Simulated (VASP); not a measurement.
# NaSn2Pd3 (P6mm) in VASP: a series of runs

The runs below take NaSn2Pd3 through single point, with PBEsol, BLYP, r2SCAN.

All numbers are computed with VASP 6.6.1; they aren't measurements. Logs are shortened: lines on timing, memory, paths and dates and some standing lists are left out, and cuts for length are marked.

## 1. Starting point

It takes space group P6mm (No. 183, hexagonal). The conventional cell has a = 5.771 Å, b = 5.771 Å, c = 4.262 Å, α = 90.00°, β = 90.00°, γ = 120.00°. Na (site symmetry 6mm) is surrounded by 6 Pd at 3.01 Å. Around Sn (site symmetry 3m) lie 6 Pd at 2.70 to 2.71 Å. Pd (site symmetry 2mm) is surrounded by 4 Sn at 2.70 to 2.71 Å and 4 Pd at 2.89 Å and 2 Na at 3.01 Å.

The cell comes from a database or a generator and needn't be the stable form of this composition.

## 2. Single point, PBEsol

INCAR

```
PREC     = Accurate       # precision mode
ENCUT    = 520            # plane-wave cutoff, eV
EDIFF    = 1E-7           # SCF threshold, eV
ISMEAR   = 0              # smearing method
SIGMA    = 0.15           # smearing width, eV
LREAL    = F              # projectors in reciprocal space
LASPH    = T              # aspherical terms in the spheres
NELM     = 100            # most SCF steps
ALGO     = Normal         # electronic algorithm
ISIF     = 2              # what is computed and relaxed
LWAVE    = F              # write WAVECAR
LCHARG   = F              # write CHGCAR
GGA      = PS             # functional
NBANDS   = 42             # bands
```

KPOINTS

```
Automatic mesh
0
Gamma
  3 3 3
```

POSCAR

```
NaSn2Pd3
1.0
    5.7711146400      0.0000000000      0.0000000000
   -2.8855573200      4.9979318900      0.0000000000
    0.0000000000      0.0000000000      4.2624392200
Na Sn Pd
1 2 3
Direct
    0.0000000000      0.0000000000      0.1926302600
    0.6666666667      0.3333333333      0.4961477200
    0.3333333333      0.6666666667      0.4961477200
    0.0000000000      0.5000000000      0.9950231000
    0.5000000000      0.0000000000      0.9950231000
    0.5000000000      0.5000000000      0.9950231000
```

Potentials or basis: VASP PAW PBE potentials, release 64 (Na_pv, Sn_d, Pd).

Command:

```bash
$ cat potpaw_PBE.64/Na_pv/POTCAR potpaw_PBE.64/Sn_d/POTCAR potpaw_PBE.64/Pd/POTCAR > POTCAR
$ mpirun -np 1 vasp_std > vasp.out
```

OUTCAR:

```text
PREC = Accurate
   ENCUT = 520
   EDIFF = 1E-7
   ISMEAR = 0
   LREAL = F
   LASPH = T
   NELM = 100
   ISIF = 2
   GGA = PS

 ion  position               nearest neighbor table
   1  0.000  0.000  0.193-   5 3.01   5 3.01   6 3.01   4 3.01   4 3.01   6 3.01
   2  0.667  0.333  0.496-   4 2.70   6 2.70   5 2.70   4 2.71   6 2.71   5 2.71   3 3.33   3 3.33
                             3 3.33
   3  0.333  0.667  0.496-   4 2.70   6 2.70   5 2.70   4 2.71   6 2.71   5 2.71   2 3.33   2 3.33
                             2 3.33
   4  0.000  0.500  0.995-   2 2.70   3 2.70   2 2.71   3 2.71   6 2.89   6 2.89   5 2.89   5 2.89
                             1 3.01   1 3.01
   5  0.500  0.000  0.995-   2 2.70   3 2.70   2 2.71   3 2.71   4 2.89   6 2.89   6 2.89   4 2.89
                             1 3.01   1 3.01
   6  0.500  0.500  0.995-   2 2.70   3 2.70   2 2.71   3 2.71   4 2.89   4 2.89   5 2.89   5 2.89
                             1 3.01   1 3.01

  LATTYP: Found a hexagonal cell.
 ALAT       =     5.7711146400
 C/A-ratio  =     0.7385816235

  Lattice vectors:

 A1 = (   5.7711146400,   0.0000000000,   0.0000000000)
 A2 = (  -2.8855573200,   4.9979318900,   0.0000000000)
 A3 = (   0.0000000000,   0.0000000000,   4.2624392200)

Analysis of symmetry for initial positions (statically):
=====================================================================
 Subroutine PRICEL returns:
 Original cell was already a primitive cell.

 Routine SETGRP: Setting up the symmetry group for a
 hexagonal supercell.

 Subroutine GETGRP returns: Found 12 space group operations
 (whereof 12 operations were pure point group operations)
 out of a pool of 24 trial point group operations.

The static configuration has the point symmetry C_6v.

Analysis of symmetry for dynamics (positions and initial velocities):
=====================================================================
 Subroutine PRICEL returns:
 Original cell was already a primitive cell.

 Routine SETGRP: Setting up the symmetry group for a
 hexagonal supercell.

 Subroutine GETGRP returns: Found 12 space group operations
 (whereof 12 operations were pure point group operations)
 out of a pool of 24 trial point group operations.

The dynamic configuration has the point symmetry C_6v.

 Subroutine INISYM returns: Found 12 space group operations
 (whereof 12 operations are pure point group operations),
 and found     1 'primitive' translations

----------------------------------------------------------------------------------------

                                     Primitive cell

  volume of cell :     122.9443

  direct lattice vectors                    reciprocal lattice vectors
     5.771114640  0.000000000  0.000000000     0.173276752  0.100041379  0.000000000
    -2.885557320  4.997931890  0.000000000     0.000000000  0.200082759  0.000000000
     0.000000000  0.000000000  4.262439220     0.000000000  0.000000000  0.234607451

  length of vectors
     5.771114640  5.771114643  4.262439220     0.200082759  0.200082759  0.234607451

  position of ions in fractional coordinates (direct lattice)
     0.000000000  0.000000000  0.192630260
     0.666666667  0.333333333  0.496147720
     0.333333333  0.666666667  0.496147720
     0.000000000  0.500000000  0.995023100
     0.500000000  0.000000000  0.995023100
     0.500000000  0.500000000  0.995023100

  ion indices of the primitive-cell ions
   primitive index   ion index
                 1           1
                 2           2
                 3           3
                 4           4
                 5           5
                 6           6

----------------------------------------------------------------------------------------

 KPOINTS: Automatic mesh

Automatic generation of k-mesh.
 Grid dimensions read from file:
 generate k-points for:    3    3    3

 Generating k-lattice:

  Cartesian coordinates                     Fractional coordinates (reciprocal lattice)
     0.057758917  0.033347126  0.000000000     0.333333333  0.000000000  0.000000000
     0.000000000  0.066694253  0.000000000     0.000000000  0.333333333  0.000000000
     0.000000000  0.000000000  0.078202484     0.000000000  0.000000000  0.333333333

  Length of vectors
     0.066694253  0.066694253  0.078202484

  Shift w.r.t. Gamma in fractional coordinates (k-lattice)
     0.000000000  0.000000000  0.000000000

 Subroutine IBZKPT returns following result:
 ===========================================

 Found      6 irreducible k-points:

 Following reciprocal coordinates:
            Coordinates               Weight
  0.000000  0.000000  0.000000      1.000000
  0.333333  0.000000  0.000000      6.000000
  0.333333  0.333333  0.000000      2.000000
  0.000000  0.000000  0.333333      2.000000
  0.333333  0.000000  0.333333     12.000000
  0.333333  0.333333  0.333333      4.000000
   k-points           NKPTS =      6   k-points in BZ     NKDIM =      6   number of bands    NBANDS=     42
   number of dos      NEDOS =    301   number of ions     NIONS =      6
   total plane-waves  NPLWV =  73728
   dimension x,y,z NGX =    48 NGY =   48 NGZ =   32
   dimension x,y,z NGXF=    96 NGYF=   96 NGZF=   64
   ions per type =               1   2   3
   NGX,Y,Z   is equivalent  to a cutoff of  13.83, 13.83, 12.48 a.u.
   NGXF,Y,Z  is equivalent  to a cutoff of  27.65, 27.65, 24.96 a.u.
 SYSTEM =  unknown system
   PREC   = accura    normal or accurate (medium, high low for compatibility)
   ISTART =      0    job   : 0-new  1-cont  2-samecut
   ICHARG =      2    charge: 1-file 2-atom 10-const
   ISPIN  =      1    spin polarized calculation?
   LNONCOLLINEAR =      F non collinear calculations
   LSORBIT =      F    spin-orbit coupling
   LASPH  =      T    aspherical Exc in radial PAW
   ENCUT  =  520.0 eV  38.22 Ry    6.18 a.u.  10.73 10.73  7.93*2*pi/ulx,y,z
   NELM   =    100;   NELMIN=  2; NELMDL= -5     # of ELM steps
   EDIFF  = 0.1E-06   stopping-criterion for ELM
   LREAL  =      F    real-space projection
   EDIFFG = 0.1E-05   stopping-criterion for IOM
   NSW    =      0    number of steps for IOM
   IBRION =     -1    ionic relax: 0-MD 1-quasi-New 2-CG
   NFREE  =      0    steps in history (QN), initial steepest desc. (CG)
   ISIF   =      2    stress and relaxation
   ISYM   =      2    0-nonsym 1-usesym 2-fastsym
   POTIM  = 0.5000    time-step for ionic-motion
   TEBEG  =    0.0;   TEEND  =   0.0 temperature during run
   PSTRESS=    0.0 pullay stress
   NELECT =      65.0000    total number of electrons
   NUPDOWN=      -1.0000    fix difference up-down
   EMIN   =  10.00;   EMAX   =-10.00  energy-range for DOS
   EFERMI =   0.00;   METHOD = LEGACY
   ISMEAR =     0;   SIGMA  =   0.15  broadening in eV -4-tet -1-fermi 0-gaus
   EFERMI_NEDOS =   21; number of points for ismear=-14 and -15
   IALGO  =     38    algorithm
   IMIX   =      4    mixing-type and parameters
     AMIX     =   0.40;   BMIX     =  1.00
     AMIX_MAG =   1.60;   BMIX_MAG =  1.00
  volume/ion in A,a.u.               =      20.49       138.28
  Fermi-wavevector in a.u.,A,eV,Ry     =   1.323762  2.501547 23.842108  1.752346
  Thomas-Fermi vector in A             =   2.453346
   LORBIT       =      0    0 simple, 1 ext, 2 COOP (PROOUT), +10 PAW based schemes
   GGA     = PS    functional components
   LHFCALC =     F    Hartree Fock is set to
   AEXX    =    0.0000 exact exchange contribution
   IVDW    =     0    specifies the selected vdW correction
   LEPSILON=     F    determine dielectric tensor
   LRPA    =     F    only Hartree local field effects (RPA)
 non-spin polarized calculation
 Gauss-broadening in eV      SIGMA  =   0.15
  energy-cutoff  :      520.00
  volume of cell :      122.94
 maximum number of plane-waves:      3327
 NGX is ok and might be reduce to    48
   NGX = 21   NGY = 21   NGZ = 15

 number of electron      64.9999997 magnetization

 Free energy of the ion-electron system (eV)
  ---------------------------------------------------
  ext. energy  EPLUGINS =         0.00000000
  ---------------------------------------------------
  free energy    TOTEN  =       -30.60805968 eV

  energy without entropy =      -30.57833224  energy(sigma->0) =      -30.59319596

 E-fermi :   7.1204     XC(G=0): -10.8268

 val. band max:        6.7418046655   @ k =   0.0000   0.0000   0.0000
 cond. band min:       7.1948607399   @ k =   0.3333   0.0000   0.0000
 fundamental gap:      0.4530560744
 Fermi energy:         7.1204083756

 k-point     1 :       0.0000    0.0000    0.0000
  band No.  band energies     occupation
      1     -16.5709      2.00000
      2     -16.5453      2.00000
      3     -16.5453      2.00000
      4     -14.1622      2.00000
      5     -14.1622      2.00000
      6     -14.1293      2.00000
[... 34 lines left out ...]
     41      14.2565      0.00000
     42      14.3360      0.00000

 k-point     2 :       0.3333    0.0000    0.0000
  band No.  band energies     occupation
      1     -16.5708      2.00000
      2     -16.5462      2.00000
      3     -16.5456      2.00000
      4     -14.1831      2.00000
      5     -14.1751      2.00000
      6     -14.1324      2.00000
[... 34 lines left out ...]
     41      13.5803      0.00000
     42      14.1915      0.00000

 k-point     3 :       0.3333    0.3333    0.0000
  band No.  band energies     occupation
      1     -16.5707      2.00000
      2     -16.5461      2.00000
      3     -16.5461      2.00000
      4     -14.2020      2.00000
      5     -14.1511      2.00000
      6     -14.1511      2.00000
[... 34 lines left out ...]
     41      13.6816      0.00000
     42      14.4886      0.00000

 k-point     4 :       0.0000    0.0000    0.3333
  band No.  band energies     occupation
      1     -16.5743      2.00000
      2     -16.5450      2.00000
      3     -16.5450      2.00000
      4     -14.1580      2.00000
      5     -14.1580      2.00000
      6     -14.1361      2.00000
[... 34 lines left out ...]
     41      11.7868      0.00000
     42      13.9828      0.00000

 k-point     5 :       0.3333    0.0000    0.3333
  band No.  band energies     occupation
      1     -16.5742      2.00000
      2     -16.5458      2.00000
      3     -16.5453      2.00000
      4     -14.1795      2.00000
      5     -14.1737      2.00000
      6     -14.1382      2.00000
[... 34 lines left out ...]
     41      14.2019      0.00000
     42      14.4132      0.00000

 k-point     6 :       0.3333    0.3333    0.3333
  band No.  band energies     occupation
      1     -16.5741      2.00000
      2     -16.5458      2.00000
      3     -16.5458      2.00000
      4     -14.1989      2.00000
      5     -14.1501      2.00000
      6     -14.1501      2.00000
[... 34 lines left out ...]
     41      14.4387      0.00000
     42      15.5431      0.00000

------------------------ aborting loop because EDIFF is reached ----------------------------------------

  FORCE on cell =-STRESS in cart. coord.  units (eV):
  Direction    XX          YY          ZZ          XY          YZ          ZX
  --------------------------------------------------------------------------------------
  -------------------------------------------------------------------------------------
  Total       -1.3866957     -1.3866957     -1.2725937      0.0000000     -0.0000000      0.0000000
  in kB      -18.0710557    -18.0710557    -16.5841076      0.0000000     -0.0000000      0.0000000
  external PRESSURE =     -17.5754063 kB  Pullay stress =       0.0000000 kB

 VOLUME and BASIS-vectors are now :
 -----------------------------------------------------------------------------
  energy-cutoff  :      520.00
  volume of cell :      122.94
      direct lattice vectors                 reciprocal lattice vectors
     5.771114640  0.000000000  0.000000000     0.173276752  0.100041379  0.000000000
    -2.885557320  4.997931890  0.000000000     0.000000000  0.200082759  0.000000000
     0.000000000  0.000000000  4.262439220     0.000000000  0.000000000  0.234607451

 POSITION                                       TOTAL-FORCE (eV/Angst)
 -----------------------------------------------------------------------------------
      0.00000      0.00000      0.82107        -0.000000     -0.000000      0.044032
      2.88556      1.66598      2.11480         0.000000      0.000000      0.001645
     -0.00000      3.33195      2.11480        -0.000000     -0.000000      0.001645
     -1.44278      2.49897      4.24123         0.000000     -0.000000     -0.015774
      2.88556      0.00000      4.24123        -0.000000      0.000000     -0.015774
      1.44278      2.49897      4.24123         0.000000     -0.000000     -0.015774
 -----------------------------------------------------------------------------------
    total drift:                               -0.000000     -0.000000      0.000842

  FREE ENERGIE OF THE ION-ELECTRON SYSTEM (eV)
  ---------------------------------------------------
  free  energy   TOTEN  =       -30.6080596824 eV

  energy  without entropy=      -30.5783322354  energy(sigma->0) =      -30.59319596
```

It took 19 s on 1 thread of Intel Xeon 6975P-C (Granite Rapids), shared host; peak memory 0.25 GiB.

What came out:

```yaml
Free_energy: -30.6081 eV
Pressure: -1.8 GPa
Largest_force: 0.044 eV/Å
Band_gap_on_the_k_mesh: none (metal or under the smearing width)
```

Forces on the atoms (eV/Å):
```
Na   0.000  0.000  0.044
Sn   0.000  0.000  0.002
Sn   0.000  0.000  0.002
Pd   0.000  0.000 -0.016
Pd   0.000  0.000 -0.016
Pd   0.000  0.000 -0.016
```

Levels at points of the mesh, in eV from the Fermi level:
```csv
k point,band 31,band 32,band 33,band 34,band 35,band 36
"(0.00, 0.00, 0.00)",-0.71,-0.38,-0.38,0.96,0.96,3.10
```

Caveat: the k mesh is coarse (spacing up to 0.49 Å⁻¹), so the values aren't converged; the PAW data sets were made with another functional, which shifts forces and pressure a little.

## 3. Single point, BLYP

INCAR

```
  AGGAC = 1.0
  AGGAX = 1.0
  ALDAC = 0.0
  ALDAX = 1.0
  ALGO = Normal
  EDIFF = 1E-6
  ENCUT = 520
  GGA = B5
  ISIF = 2
  ISMEAR = 0
  LASPH = T
  LCHARG = F
  LREAL = F
  LWAVE = F
  NBANDS = 42
  NELM = 60
  PREC = Accurate
  SIGMA = 0.15
```

KPOINTS

```
k-points
0
Gamma
  3 3 3
```

POSCAR is that of step 2.

Potentials or basis: VASP PAW PBE potentials, release 64 (Na_pv, Sn_d, Pd).

Command:

```bash
$ cat potpaw_PBE.64/Na_pv/POTCAR potpaw_PBE.64/Sn_d/POTCAR potpaw_PBE.64/Pd/POTCAR > POTCAR
$ mpirun -np 1 vasp_std > vasp.out
```

It took 37 s on 1 thread of Intel Xeon 6975P-C (Granite Rapids), shared host; peak memory 0.26 GiB.

The run converged. Its results:

```
Free energy            : -22.9180 eV
Pressure               : 8.1 GPa
Largest force          : 0.017 eV/Å
Band gap on the k mesh : none (metal or under the smearing width)
```

Forces in eV/Å, atoms in the order of the input:
```
Na   0.000  0.000  0.017
Sn   0.000  0.000 -0.001
Sn   0.000  0.000 -0.001
Pd   0.000  0.000 -0.005
Pd   0.000  0.000 -0.005
Pd   0.000  0.000 -0.005
```

Stress tensor (GPa, compression positive):
```
7.31 0.00 0.00
0.00 7.31 0.00
0.00 0.00 9.60
```

Levels at points of the mesh, in eV from the Fermi level:
```
           k point  band 30  band 31  band 32  band 33  band 34  band 35  band 36  band 37
(0.00, 0.00, 0.00)    -0.89    -0.76    -0.29    -0.29     0.93     0.93     3.08     4.46
```

Caveat: the k mesh is coarse (spacing up to 0.49 Å⁻¹), so the values aren't converged; the PAW data sets were made with another functional, which shifts forces and pressure a little.

## 4. Single point, r2SCAN

POSCAR is that of step 3.

INCAR.step1

```
SYSTEM = NaSn2Pd3
ALGO     = Normal         ! electronic algorithm
EDIFF    = 1E-4           ! SCF threshold, eV
ENCUT    = 520            ! plane-wave cutoff, eV
GGA      = PE             ! functional
ISMEAR   = 0              ! smearing method
LASPH    = .True.         ! aspherical terms in the spheres
LCHARG   = .False.        ! write CHGCAR
LREAL    = .False.        ! projectors in reciprocal space
LWAVE    = .True.         ! write WAVECAR
NBANDS   = 42             ! bands
NELM     = 80             ! most SCF steps
PREC     = Accurate       ! precision mode
SIGMA    = 0.15           ! smearing width, eV
```

INCAR.step2

```
SYSTEM = NaSn2Pd3
ALGO     = Normal         ! electronic algorithm
EDIFF    = 1E-6           ! SCF threshold, eV
ENCUT    = 520            ! plane-wave cutoff, eV
ISIF     = 2              ! what is computed and relaxed
ISMEAR   = 0              ! smearing method
ISTART   = 1            
LASPH    = .True.         ! aspherical terms in the spheres
LCHARG   = .True.         ! write CHGCAR
LELF     = .True.         ! ELF
LMIXTAU  = .True.       
LREAL    = .False.        ! projectors in reciprocal space
LVHAR    = .True.       
LWAVE    = .False.        ! write WAVECAR
METAGGA  = R2SCAN         ! meta-GGA
NBANDS   = 42             ! bands
NELM     = 80             ! most SCF steps
PREC     = Accurate       ! precision mode
SIGMA    = 0.15           ! smearing width, eV
```

KPOINTS

```
k-points
0
Gamma
  3 3 3
  0 0 0
```

Command:

```bash
$ cat potpaw_PBE.64/Na_pv/POTCAR potpaw_PBE.64/Sn_d/POTCAR potpaw_PBE.64/Pd/POTCAR > POTCAR
$ cp INCAR.step1 INCAR
$ mpirun -np 1 vasp_std > vasp.out
$ cp INCAR.step2 INCAR
$ mpirun -np 1 vasp_std > vasp.out
```

Wall time 71 s (1 thread of Intel Xeon 6975P-C (Granite Rapids), shared host); peak memory 0.29 GiB.

Results (log left out):

```
Free energy            : -124.8268 eV
Pressure               : 0.1 GPa
Largest force          : 0.016 eV/Å
Band gap on the k mesh : none (metal or under the smearing width)
```

Forces in eV/Å, atoms in the order of the input:
```
Na   0.000  0.000  0.016
Sn   0.000  0.000  0.001
Sn   0.000  0.000  0.001
Pd   0.000  0.000 -0.006
Pd   0.000  0.000 -0.006
Pd   0.000  0.000 -0.006
```

Stress tensor (GPa, compression positive):
```
0.01 0.00 0.00
0.00 0.01 0.00
0.00 0.00 0.30
```

Levels at points of the mesh, in eV from the Fermi level:
```csv
k point,band 29,band 30,band 31,band 32,band 33,band 34,band 35,band 36,band 37,band 38
"(0.00, 0.00, 0.00)",-2.00,-1.07,-0.80,-0.39,-0.39,0.94,0.94,3.41,4.55,6.16
```

Caveat: the k mesh is coarse (spacing up to 0.49 Å⁻¹), so the values aren't converged; the PAW data sets were made with another functional, which shifts forces and pressure a little.

## 5. Overview

```tsv
level	gap on the mesh (eV)	pressure (GPa)	largest force (eV/Å)
PBEsol	none	-1.8	0.04
BLYP	none	8.1	0.02
r2SCAN	none	0.1	0.02
```

Alike in all rows: task single point; potentials or basis VASP PAW PBE potentials, release 64 (Na_pv, Sn_d, Pd); no spin polarisation; cell as given; k mesh 3 × 3 × 3; cutoff (eV) 520; smearing gaussian 0.15 eV; the mesh is coarse, so values aren't converged.

Caveats: all runs use coarse meshes; the PAW data sets were made with another functional, which shifts forces and pressure a little.

Total energies depend on the potentials used, so only differences within one code and one set of settings carry meaning.
